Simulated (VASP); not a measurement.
# Mg: structure and properties in VASP

What structure does Mg take at this level, and what are its properties? The steps: full relaxation (vdW-DF-cx), second relaxation, single point with fields (vdW-DF-cx), bands along the symmetry lines (vdW-DF-cx), total and projected DOS (vdW-DF-cx), zone-centre phonons (vdW-DF-cx), volume scan with vdW-DF-cx and fit for vdW-DF-cx. The start is a computed cell from the Materials Project.

Method: vdW-DF-cx; plane waves and PAW (Mg), in VASP 6.6.1.

Report form: the programs' logs are mostly left out.

## 1. The starting structure

Before any relaxation, the start is as follows. The structure is hexagonal, space group P6_3/mmc (No. 194). The conventional cell has a = 3.177 Å, b = 3.177 Å, c = 10.319 Å, α = 90.00°, β = 90.00°, γ = 120.00°. Nearest to Mg lie 12 Mg at 3.17 to 3.18 Å. Mg has 12 Mg at 3.17 to 3.18 Å nearest.

Structure file:

```cif
data_structure
_symmetry_space_group_name_H-M 'P 1'
_symmetry_Int_Tables_number 1
_cell_length_a 3.1768
_cell_length_b 3.1768
_cell_length_c 10.3189
_cell_angle_alpha 90.000
_cell_angle_beta 90.000
_cell_angle_gamma 120.000
_cell_volume 90.19
loop_
_atom_site_label
_atom_site_type_symbol
_atom_site_fract_x
_atom_site_fract_y
_atom_site_fract_z
_atom_site_occupancy
Mg1 Mg 0.66667 0.33333 0.75000 1
Mg2 Mg 0.00000 0.00000 0.50000 1
Mg3 Mg 0.33333 0.66667 0.25000 1
Mg4 Mg 0.00000 0.00000 0.00000 1
```

## 2. Full relaxation (vdW-DF-cx)

Properties are meant for the cell that this level of theory prefers, so cell and atoms are relaxed first (ISIF = 3) until forces and stress are small; EDIFFG sets the threshold. vdW-DF-cx takes its exchange from the same plasmon model as its correlation. LUSE_VDW switches on a nonlocal correlation term for dispersion.

Contents of INCAR:

```
SYSTEM = Mg
PREC = Accurate
ENCUT = 400
EDIFF = 1E-06
NELM = 100
ISMEAR = -1
SIGMA = 0.05
LREAL = .FALSE.
ALGO = Normal
GGA = CX
AGGAC = 0
LUSE_VDW = .TRUE.
LASPH = .TRUE.
NBANDS = 10
LORBIT = 11
LWAVE = .FALSE.
LCHARG = .FALSE.
KPAR = 2
IBRION = 2
NSW = 60
ISIF = 3
EDIFFG = -0.01
```

Contents of POSCAR:

```
Mg
1.0
    3.1768261656      0.0000000000      0.0000000000
   -1.5884130828      2.7512121628      0.0000000000
    0.0000000000      0.0000000000     10.3188620100
Mg
4
Direct
    0.6666666667      0.3333333333      0.7500000000
    0.0000000000      0.0000000000      0.5000000000
    0.3333333333      0.6666666667      0.2500000000
    0.0000000000      0.0000000000      0.0000000000
```

Contents of KPOINTS:

```
Automatic mesh
0
Gamma
7 7 2
0 0 0
```

The projector-augmented-wave data sets are Mg (PBE family, release 64).

Run with:

```
$ mpirun -np 2 vasp_std
```

It took 6.2 min on 2 MPI ranks of Intel Xeon Platinum 8488C (Sapphire Rapids), shared host; peak memory 0.82 GiB; 12 min of CPU time.

The k-mesh is coarse for a metal. The PAW data sets were made with PBE, which is usual practice but a small mismatch for other functionals. The run keeps the 24 symmetry operations of its start, so it cannot find a distortion of lower symmetry.

Relaxation path:

```
step  energy less that of the first step (eV)  largest force (eV/Å)  pressure (GPa)  volume (Å³)
   1                                   0.0000                0.0000            0.72        90.19
   2                                  -0.0174                0.0000            0.16        91.51
   3                                  -0.0213                0.0000           -0.14        92.31
   4                                  -0.0216                0.0000           -0.66        93.90
   5                                  -0.0224                0.0000           -0.40        93.06
   6                                  -0.0224                0.0000           -0.44        93.20
   7                                  -0.0251                0.0000           -0.09        92.34
   8                                  -0.0254                0.0000            0.03        92.06
   9                                  -0.0254                0.0000            0.04        92.04
  10                                  -0.0254                0.0000            0.02        92.09
```

```
conventional cell, symmetrised  before   after  change
                         a (Å)   3.177   3.144  -1.0 %
                         b (Å)   3.177   3.144  -1.0 %
                         c (Å)  10.319  10.755  +4.2 %
              volume (Å³/atom)   22.55   23.02  +2.1 %
```

The relaxed structure:

```
Mg
1.0
     3.14437    0.00000    0.00000
    -1.57218    2.72310    0.00000
     0.00000    0.00000   10.75542
Mg
4
Cartesian
  1.5722 0.9077 8.0666
  0.0000 0.0000 5.3777
  0.0000 1.8154 2.6889
  0.0000 0.0000 0.0000
```

Numbers from this step:

```
electrons                       : 8
bands                           : 10
irreducible k-points            : 16
symmetry operations             : 24
free energy (TOTEN)             : -0.7207 eV
energy at zero smearing         : -0.7140 eV
Fermi energy                    : 2.620 eV
pressure                        : 0.02418 GPa
metallic                        : yes
SCF cycles over all ionic steps : 40
```

It ends with forces that vanish by symmetry and a pressure of 0.02 GPa.

## 3. Second relaxation

The basis stayed that of the start cell while the cell moved. A rerun from the cell reached resets it; the error of the finite cutoff stays.

INCAR is that of step 2.

Contents of POSCAR:

```
Mg
1.0
    3.1443678807      0.0000000000      0.0000000000
   -1.5721839403      2.7231024635      0.0000000000
    0.0000000000      0.0000000000     10.7554238038
Mg
4
Direct
    0.6666666667      0.3333333333      0.7500000000
    0.0000000000      0.0000000000      0.5000000000
    0.3333333333      0.6666666667      0.2500000000
    0.0000000000      0.0000000000      0.0000000000
```

KPOINTS is that of step 2.

Run with:

```
$ mpirun -np 2 vasp_std
```

The job ended after 61 s (2 MPI ranks; peak memory 0.81 GiB; 2 min of CPU time).

Little changed from the start: no atom moved by 0.005 Å and no cell edge by 0.1 %.

This step gave:

- pressure: 0.02343 GPa
- SCF cycles over all ionic steps: 10

It ends with forces that vanish by symmetry and a pressure of 0.02 GPa. The volume moved by under 0.01 %: the run met its threshold at the first step.

## 4. Single point with fields (vdW-DF-cx)

A single point on the relaxed cell gives a clean self-consistent state, with density, ELF and potential written out.

Edit INCAR of step 3 so:

```diff
@@ -16,7 +16,5 @@
 LWAVE = .FALSE.
-LCHARG = .FALSE.
-KPAR = 2
-IBRION = 2
-NSW = 60
-ISIF = 3
-EDIFFG = -0.01
+LCHARG = .TRUE.
+ISIF = 2
+LELF = .TRUE.
+LVHAR = .TRUE.
```

POSCAR is that of step 3.

KPOINTS is that of step 3.

Run with:

```
$ mpirun -np 2 vasp_std
```

It took 37 s on 2 MPI ranks; peak memory 0.59 GiB.

Numbers from this step:

- SCF cycles: 10

Valence electrons inside each PAW sphere by angular momentum. Sphere charges, by row:

| atom | s (e) | p (e) | d (e) | tot (e) |
| --- | --- | --- | --- | --- |
| Mg1 | 0.211 | 0.122 | 0.011 | 0.344 |
| Mg2 | 0.208 | 0.123 | 0.011 | 0.343 |
| Mg3 | 0.211 | 0.122 | 0.011 | 0.344 |
| Mg4 | 0.208 | 0.123 | 0.011 | 0.343 |

Valence density in the ac plane at fractional y = 0.000, with atoms of Mg within 0.2 Å of it. It is the smooth field of the valence electrons, not physical close to the nuclei.

Ten even steps from '0' (0.02 e/Å³) to '9' (0.11 e/Å³), each cell a mean:
```
0123678999876321
4456788888887654
7788777777777887
8888877777778888
9999887777788999
9999987666789999
9999987767789999
8888887777788888
8888777777777888
6777777777777777
2235788888887532
0013578999875310
0123678999876321
4456788888887654
7788777777777887
8888877777778888
9999887777788999
9999987666789999
9999987767789999
8888887777788888
8888777777777888
6777777777777777
2235788888887532
0013578999875310
```
Columns run along a (3.1 Å), rows up along c (10.8 Å). Atoms in or near the plane, at fractional coordinates: Mg at (0.00, 0.50), Mg at (0.00, 0.00).

Electrostatic potential energy in the ac plane at fractional y = 0.000, with atoms of Mg within 0.2 Å of it. With pseudopotentials it is smooth inside the atoms' cores, unlike the true potential.

Ten even steps from '0' (-23 eV) to '9' (2 eV), each cell a mean:
```
0002478999874200
3346789999987643
8888999999999888
9999999999999999
9999988777889999
9999876656678999
9999877666778999
9999998888899999
9999999999999999
6678899999998876
1124678999876421
0001468999864100
0002478999874200
3346789999987643
8888999999999888
9999999999999999
9999988777889999
9999876656678999
9999877666778999
9999998888899999
9999999999999999
6678899999998876
1124678999876421
0001468999864100
```
Columns run along a (3.1 Å; values clipped at the 3rd and 97th percentile), rows up along c (10.8 Å). Atoms in or near the plane, at fractional coordinates: Mg at (0.00, 0.50), Mg at (0.00, 0.00).

ELF in the ac plane at fractional y = 0.000, with atoms of Mg within 0.2 Å of it. It is the smooth field of the valence electrons, not physical close to the nuclei.

Values, 24 rows by 16 columns, each cell a mean:
```
0.02 0.03 0.07 0.19 0.37 0.52 0.59 0.62 0.63 0.62 0.59 0.52 0.37 0.19 0.07 0.03
0.26 0.28 0.33 0.41 0.49 0.53 0.55 0.56 0.56 0.56 0.55 0.53 0.49 0.41 0.33 0.28
0.54 0.54 0.54 0.54 0.53 0.53 0.52 0.51 0.51 0.51 0.52 0.53 0.53 0.54 0.54 0.54
0.61 0.61 0.60 0.58 0.56 0.54 0.52 0.50 0.49 0.50 0.52 0.54 0.56 0.58 0.60 0.61
0.67 0.67 0.66 0.64 0.61 0.57 0.52 0.47 0.45 0.47 0.52 0.57 0.61 0.64 0.66 0.67
0.72 0.71 0.70 0.68 0.64 0.58 0.50 0.43 0.40 0.43 0.50 0.58 0.64 0.68 0.70 0.71
0.70 0.70 0.69 0.67 0.63 0.58 0.51 0.45 0.42 0.45 0.51 0.58 0.63 0.67 0.69 0.70
0.64 0.64 0.63 0.62 0.59 0.56 0.52 0.49 0.48 0.49 0.52 0.56 0.59 0.62 0.63 0.64
0.59 0.58 0.58 0.56 0.55 0.53 0.51 0.50 0.49 0.50 0.51 0.53 0.55 0.56 0.58 0.58
0.45 0.46 0.48 0.50 0.52 0.53 0.53 0.53 0.53 0.53 0.53 0.53 0.52 0.50 0.48 0.46
0.11 0.13 0.19 0.31 0.44 0.53 0.58 0.59 0.60 0.59 0.58 0.53 0.44 0.31 0.19 0.13
0.00 0.01 0.03 0.14 0.34 0.51 0.60 0.64 0.65 0.64 0.60 0.51 0.34 0.14 0.03 0.01
0.02 0.03 0.07 0.19 0.37 0.52 0.59 0.62 0.63 0.62 0.59 0.52 0.37 0.19 0.07 0.03
0.26 0.28 0.33 0.41 0.49 0.53 0.55 0.56 0.56 0.56 0.55 0.53 0.49 0.41 0.33 0.28
0.54 0.54 0.54 0.54 0.53 0.53 0.52 0.51 0.51 0.51 0.52 0.53 0.53 0.54 0.54 0.54
0.61 0.61 0.60 0.58 0.56 0.54 0.52 0.50 0.49 0.50 0.52 0.54 0.56 0.58 0.60 0.61
0.67 0.67 0.66 0.64 0.61 0.57 0.52 0.47 0.45 0.47 0.52 0.57 0.61 0.64 0.66 0.67
0.72 0.71 0.70 0.68 0.64 0.58 0.50 0.43 0.40 0.43 0.50 0.58 0.64 0.68 0.70 0.71
0.70 0.70 0.69 0.67 0.63 0.58 0.51 0.45 0.42 0.45 0.51 0.58 0.63 0.67 0.69 0.70
0.64 0.64 0.63 0.62 0.59 0.56 0.52 0.49 0.48 0.49 0.52 0.56 0.59 0.62 0.63 0.64
0.59 0.58 0.58 0.56 0.55 0.53 0.51 0.50 0.49 0.50 0.51 0.53 0.55 0.56 0.58 0.58
0.45 0.46 0.48 0.50 0.52 0.53 0.53 0.53 0.53 0.53 0.53 0.53 0.52 0.50 0.48 0.46
0.11 0.13 0.19 0.31 0.44 0.53 0.58 0.59 0.60 0.59 0.58 0.53 0.44 0.31 0.19 0.13
0.00 0.01 0.03 0.14 0.34 0.51 0.60 0.64 0.65 0.64 0.60 0.51 0.34 0.14 0.03 0.01
```
Columns run along a (3.1 Å), rows up along c (10.8 Å). Atoms in or near the plane, at fractional coordinates: Mg at (0.00, 0.50), Mg at (0.00, 0.00).

In this run the pressure is 0.02 GPa, small enough to go on.

## 5. Bands along the symmetry lines (vdW-DF-cx)

The mesh alone shows little of the dispersion and can miss band extrema, so KPOINTS_OPT adds a path through the symmetry points after the self-consistent cycle.

Edit INCAR of step 4 so:

```diff
@@ -13,8 +13,6 @@
 LASPH = .TRUE.
-NBANDS = 10
+NBANDS = 18
 LORBIT = 11
 LWAVE = .FALSE.
-LCHARG = .TRUE.
-ISIF = 2
-LELF = .TRUE.
-LVHAR = .TRUE.
+LCHARG = .FALSE.
+KPAR = 2
```

POSCAR is that of step 4.

KPOINTS is that of step 4.

Contents of KPOINTS_OPT:

```
Line mode
16
Line-mode
Reciprocal
  0.00000000   0.00000000   0.00000000 GAMMA
  0.50000000   0.00000000   0.00000000 M

  0.50000000   0.00000000   0.00000000 M
  0.33333333   0.33333333   0.00000000 K

  0.33333333   0.33333333   0.00000000 K
  0.00000000   0.00000000   0.00000000 GAMMA

  0.00000000   0.00000000   0.00000000 GAMMA
  0.00000000   0.00000000   0.50000000 A

  0.00000000   0.00000000   0.50000000 A
  0.50000000   0.00000000   0.50000000 L

  0.50000000   0.00000000   0.50000000 L
  0.33333333   0.33333333   0.50000000 H

  0.33333333   0.33333333   0.50000000 H
  0.00000000   0.00000000   0.50000000 A

  0.50000000   0.00000000   0.50000000 L
  0.50000000   0.00000000   0.00000000 M

  0.33333333   0.33333333   0.00000000 K
  0.33333333   0.33333333   0.50000000 H
```

Run with:

```
$ mpirun -np 2 vasp_std
```

Elapsed: 90 s, on 2 MPI ranks; peak memory 0.82 GiB.

Numbers from this step:

```
bands    : 18
pressure : 0.02344 GPa
```

The electronic bands at the labelled points (eV, zero at the Fermi level; # counts the bands kept):

```
          point     #1     #2     #3     #4     #5     #6    #7     #8
              Γ  -6.89  -5.59  -5.59  -1.92  -1.67   4.28  4.28  11.42
0.47 of the way  -5.79  -4.51  -4.50  -0.90  -0.62   4.40  4.95   5.42
              M  -1.98  -1.93  -1.02  -0.96  -0.39  -0.33  2.71   2.87
0.47 of the way  -1.63  -1.58  -0.68  -0.63  -0.04   0.01  2.88   3.04
              K  -0.41  -0.41  -0.34   0.33   0.52   0.52  1.20   1.20
0.53 of the way  -5.42  -4.15  -4.14  -0.56  -0.28   4.52  5.01   5.22
              Γ  -6.89  -5.59  -5.59  -1.92  -1.67   4.28  4.28  11.42
0.47 of the way  -6.81  -6.12  -4.92  -2.90  -0.57   2.67  5.99  10.15
              A  -6.56  -6.56  -4.00  -4.00   0.98   0.98  8.05   8.05
0.53 of the way  -5.13  -5.13  -2.61  -2.61   2.20   2.20  4.08   4.08
              L  -1.73  -1.73  -1.57  -1.57   0.67   0.67  1.14   1.14
0.53 of the way  -1.28  -1.28  -1.11  -1.11   1.09   1.09  1.51   1.51
              H  -0.23  -0.23  -0.08  -0.08   0.03   0.03  1.96   1.96
0.53 of the way  -5.10  -5.10  -2.58  -2.58   2.25   2.25  4.96   4.96
              A  -6.56  -6.56  -4.00  -4.00   0.98   0.98  8.05   8.05
      jump to L  -1.73  -1.73  -1.57  -1.57   0.67   0.67  1.14   1.14
0.47 of the way  -1.89  -1.85  -1.34  -1.28   0.09   0.15  1.81   1.84
              M  -1.98  -1.93  -1.02  -0.96  -0.39  -0.33  2.71   2.87
      jump to K  -0.41  -0.41  -0.34   0.33   0.52   0.52  1.20   1.20
0.47 of the way  -0.35  -0.35  -0.28   0.19   0.29   0.29  1.53   1.53
              H  -0.23  -0.23  -0.08  -0.08   0.03   0.03  1.96   1.96
```

There is no gap at this level.

Of the bands kept, 4 cross the Fermi level on this path.

## 6. Total and projected DOS (vdW-DF-cx)

Here the states are counted by energy and projected on the atoms. The mesh is finer than in the run before.

Edit INCAR of step 5 so:

```diff
@@ -5,3 +5,3 @@
 NELM = 100
-ISMEAR = -1
+ISMEAR = -5
 SIGMA = 0.05
@@ -18 +18,2 @@
 KPAR = 2
+NEDOS = 2001
```

POSCAR is that of step 5.

Contents of KPOINTS:

```
Automatic mesh
0
Gamma
10 10 3
0 0 0
```

Run with:

```
$ mpirun -np 2 vasp_std
```

Elapsed: 68 s, on 2 MPI ranks; peak memory 0.84 GiB; 2.2 min of CPU time.

With tetrahedra the forces and stress of a metal are not exact derivatives of the energy.

This step gave:

| Quantity | Value |
| --- | --- |
| irreducible k-points | 28 |
| free energy (TOTEN) | -0.6240 eV |
| Fermi energy | 2.705 eV |
| pressure | -0.2605 GPa |
| DOS at the Fermi level | 1.633 states/eV/cell |

The density of states has structure finer than the step of the table below, so its rows give means over 0.5 eV, whole bins alone (the curve runs from -8.00 to 4.60 eV). Peaks (eV: height): total 0.30: 2.63, 0.74: 2.69, 2.77: 3.15, 3.91: 2.83; Mg s 0.74: 0.188, 1.45: 0.162, 2.77: 0.244, 3.91: 0.186; Mg p 0.30: 0.227, 0.74: 0.234, 2.77: 0.250, 3.91: 0.233; Mg d 0.74: 0.0556, 1.45: 0.0656, 2.77: 0.106, 3.91: 0.119.

States under -8.0 eV and over 4.6 eV are left out. The density of states by energy, zero at the Fermi level; means over each step; values in states/eV/cell:

```
energy (eV)   total     Mg s     Mg p     Mg d
       -7.5       0        0        0        0
       -7.0  0.0515  0.00886   1.3e-4        0
       -6.5   0.387   0.0646  0.00299        0
       -6.0   0.592   0.0939  0.00948        0
       -5.5   0.758    0.115   0.0176        0
       -5.0   0.880    0.125   0.0271  0.00102
       -4.5    1.07    0.144   0.0401  0.00201
       -4.0    1.11    0.139   0.0499  0.00257
       -3.5    1.15    0.135   0.0604  0.00376
       -3.0    1.33    0.140   0.0815  0.00569
       -2.5    1.59    0.145    0.113  0.00824
       -2.0    1.62    0.131    0.127   0.0101
       -1.5    1.57    0.108    0.137   0.0120
       -1.0    1.78    0.108    0.167   0.0169
       -0.5    1.44   0.0842    0.138   0.0177
        0.0    1.65    0.120    0.140   0.0272
        0.5    2.21    0.176    0.180   0.0435
        1.0    1.80    0.122    0.159   0.0388
        1.5    1.58   0.0955    0.141   0.0415
        2.0    1.87   0.0983    0.168   0.0573
        2.5    2.24    0.142    0.194   0.0732
        3.0    2.25    0.143    0.196   0.0798
        3.5    1.82    0.100    0.164   0.0730
        4.0    2.31    0.146    0.199   0.0980
```

The finer mesh and the other smearing move the Fermi level by +0.09 eV from the 7×7×2 run, one measure of the sampling error in the zero of the bands above.

## 7. Zone-centre phonons (vdW-DF-cx)

Zone-centre modes test whether the atoms sit at a minimum within this cell. IBRION = 6 takes the force constants from differences of forces between displaced cells, so the forces must be tight.

Contents of INCAR:

```
SYSTEM = Mg
PREC = Accurate
ENCUT = 400
EDIFF = 1E-08
NELM = 100
ISMEAR = 1
SIGMA = 0.2
LREAL = .FALSE.
ALGO = Normal
GGA = CX
AGGAC = 0
LUSE_VDW = .TRUE.
LASPH = .TRUE.
NBANDS = 10
LORBIT = 11
LWAVE = .FALSE.
LCHARG = .FALSE.
KPAR = 2
IBRION = 6
NFREE = 2
POTIM = 0.015
ISIF = 2
NSW = 1
```

POSCAR is that of step 6.

Contents of KPOINTS:

```
Automatic mesh
0
Gamma
14 14 4
0 0 0
```

Run with:

```
$ mpirun -np 2 vasp_std
```

It took 9.8 min on 2 MPI ranks; peak memory 1.1 GiB.

The last energy, forces, stress and levels in OUTCAR belong to the last displaced cell, not to the cell of POSCAR.

Numbers from this step:

```
bands                     : 10
irreducible k-points      : 72
pressure of the cell      : -0.1161 GPa
largest force of the cell : 0 eV/Å
```

Modes at Γ:

```csv
mode,frequency (cm⁻¹),symmetry
1,0.0,acoustic
2,0.0,acoustic
3,0.0,acoustic
4,78.4,E2g
5,78.4,E2g
6,86.7,E2u
7,86.7,E2u
8,114.8,E1u
9,114.8,E1u
10,159.9,Bu
11,163.1,Bg
12,227.7,A2u
```

Displacements in mode 5 (78.4 cm⁻¹), the largest set to 1:
```
Mg1 -1.00 -0.57  0.00
Mg2  0.00  0.00  0.00
Mg3  1.00  0.57  0.00
Mg4  0.00  0.00  0.00
```

Displacements in mode 12 (227.7 cm⁻¹), the largest set to 1:
```
Mg1  0.00  0.00 -1.00
Mg2  0.00  0.00  1.00
Mg3  0.00  0.00 -1.00
Mg4  0.00  0.00  1.00
```

The three acoustic modes come out at zero, and all others are real. By the characters of their eigenvectors the optical modes sort into (cm⁻¹) Raman active: E2g 78; infrared active: E1u 115, A2u 228; silent: E2u 87, Bu 160, Bg 163. B labels carry no number here, since it depends on the setting of the axes. With a centre of inversion no mode is active in both.

## 8. Volume scan with vdW-DF-cx, volume scale 0.94

An equation of state needs energies on both sides of the minimum, all on one mesh and cutoff.

Contents of INCAR:

```
SYSTEM = Mg
PREC = Accurate
ENCUT = 400
EDIFF = 1E-06
NELM = 100
ISMEAR = -1
SIGMA = 0.05
LREAL = .FALSE.
ALGO = Normal
GGA = CX
AGGAC = 0
LUSE_VDW = .TRUE.
LASPH = .TRUE.
NBANDS = 10
LORBIT = 11
LWAVE = .FALSE.
LCHARG = .FALSE.
KPAR = 2
ISIF = 2
```

Contents of POSCAR:

```
Mg
1.0
    3.0801790966      0.0000000000      0.0000000000
   -1.5400895483      2.6675133459      0.0000000000
    0.0000000000      0.0000000000     10.5358637516
Mg
4
Direct
    0.6666666667      0.3333333333      0.7500000000
    0.0000000000      0.0000000000      0.5000000000
    0.3333333333      0.6666666667      0.2500000000
    0.0000000000      0.0000000000      0.0000000000
```

Contents of KPOINTS:

```
Automatic mesh
0
Gamma
7 7 2
0 0 0
```

Run with:

```
$ mpirun -np 2 vasp_std
```

Elapsed: 21 s, on 2 MPI ranks; peak memory 0.68 GiB.

The scan keeps the cell's shape and the fractional positions fixed.

Numbers from this step:

- SCF cycles: 9
- irreducible k-points: 16
- free energy (TOTEN): -0.6784 eV
- energy at zero smearing: -0.6718 eV
- Fermi energy: 2.973 eV
- pressure: 2.548 GPa

The pressure here is 2.55 GPa.

## 9. Volume scan with vdW-DF-cx, volume scale 0.96

INCAR is that of step 8.

Contents of POSCAR:

```
Mg
1.0
    3.1018712134      0.0000000000      0.0000000000
   -1.5509356067      2.6862992700      0.0000000000
    0.0000000000      0.0000000000     10.6100624198
Mg
4
Direct
    0.6666666667      0.3333333333      0.7500000000
    0.0000000000      0.0000000000      0.5000000000
    0.3333333333      0.6666666667      0.2500000000
    0.0000000000      0.0000000000      0.0000000000
```

KPOINTS is that of step 8.

Run with:

```
$ mpirun -np 2 vasp_std
```

Run time: 37 s. Hardware: 2 MPI ranks; peak memory 0.67 GiB; 73 s of CPU time.

This step gave:

| Property | Result |
| --- | --- |
| SCF cycles | 10 |
| free energy (TOTEN) | -0.7024 eV |
| energy at zero smearing | -0.6957 eV |
| Fermi energy | 2.851 eV |
| pressure | 1.622 GPa |

The pressure falls from 2.55 to 1.62 GPa.

The run ends at a pressure of 1.62 GPa.

[end of part 1 of 2]

[Lines on the potential files, build, host, timing and source positions are cut from VASP's logs without a mark.]

[Logs are printed without paths, hosts, clocks, repeated set-up lines and the standing remarks that a program may print on its own settings, such as how far it seeks lower states.]

[Hosts, paths, dates, database ids (printed as entryN), source tags and the programs' standing remarks are cut or masked in the printed files.]

[A measured line is paired with the nearest computed mode of its activity, which favours agreement.]

[In band tables of VASP the shares of atoms and orbitals are scaled to a sum of 1 inside the atoms' spheres.]
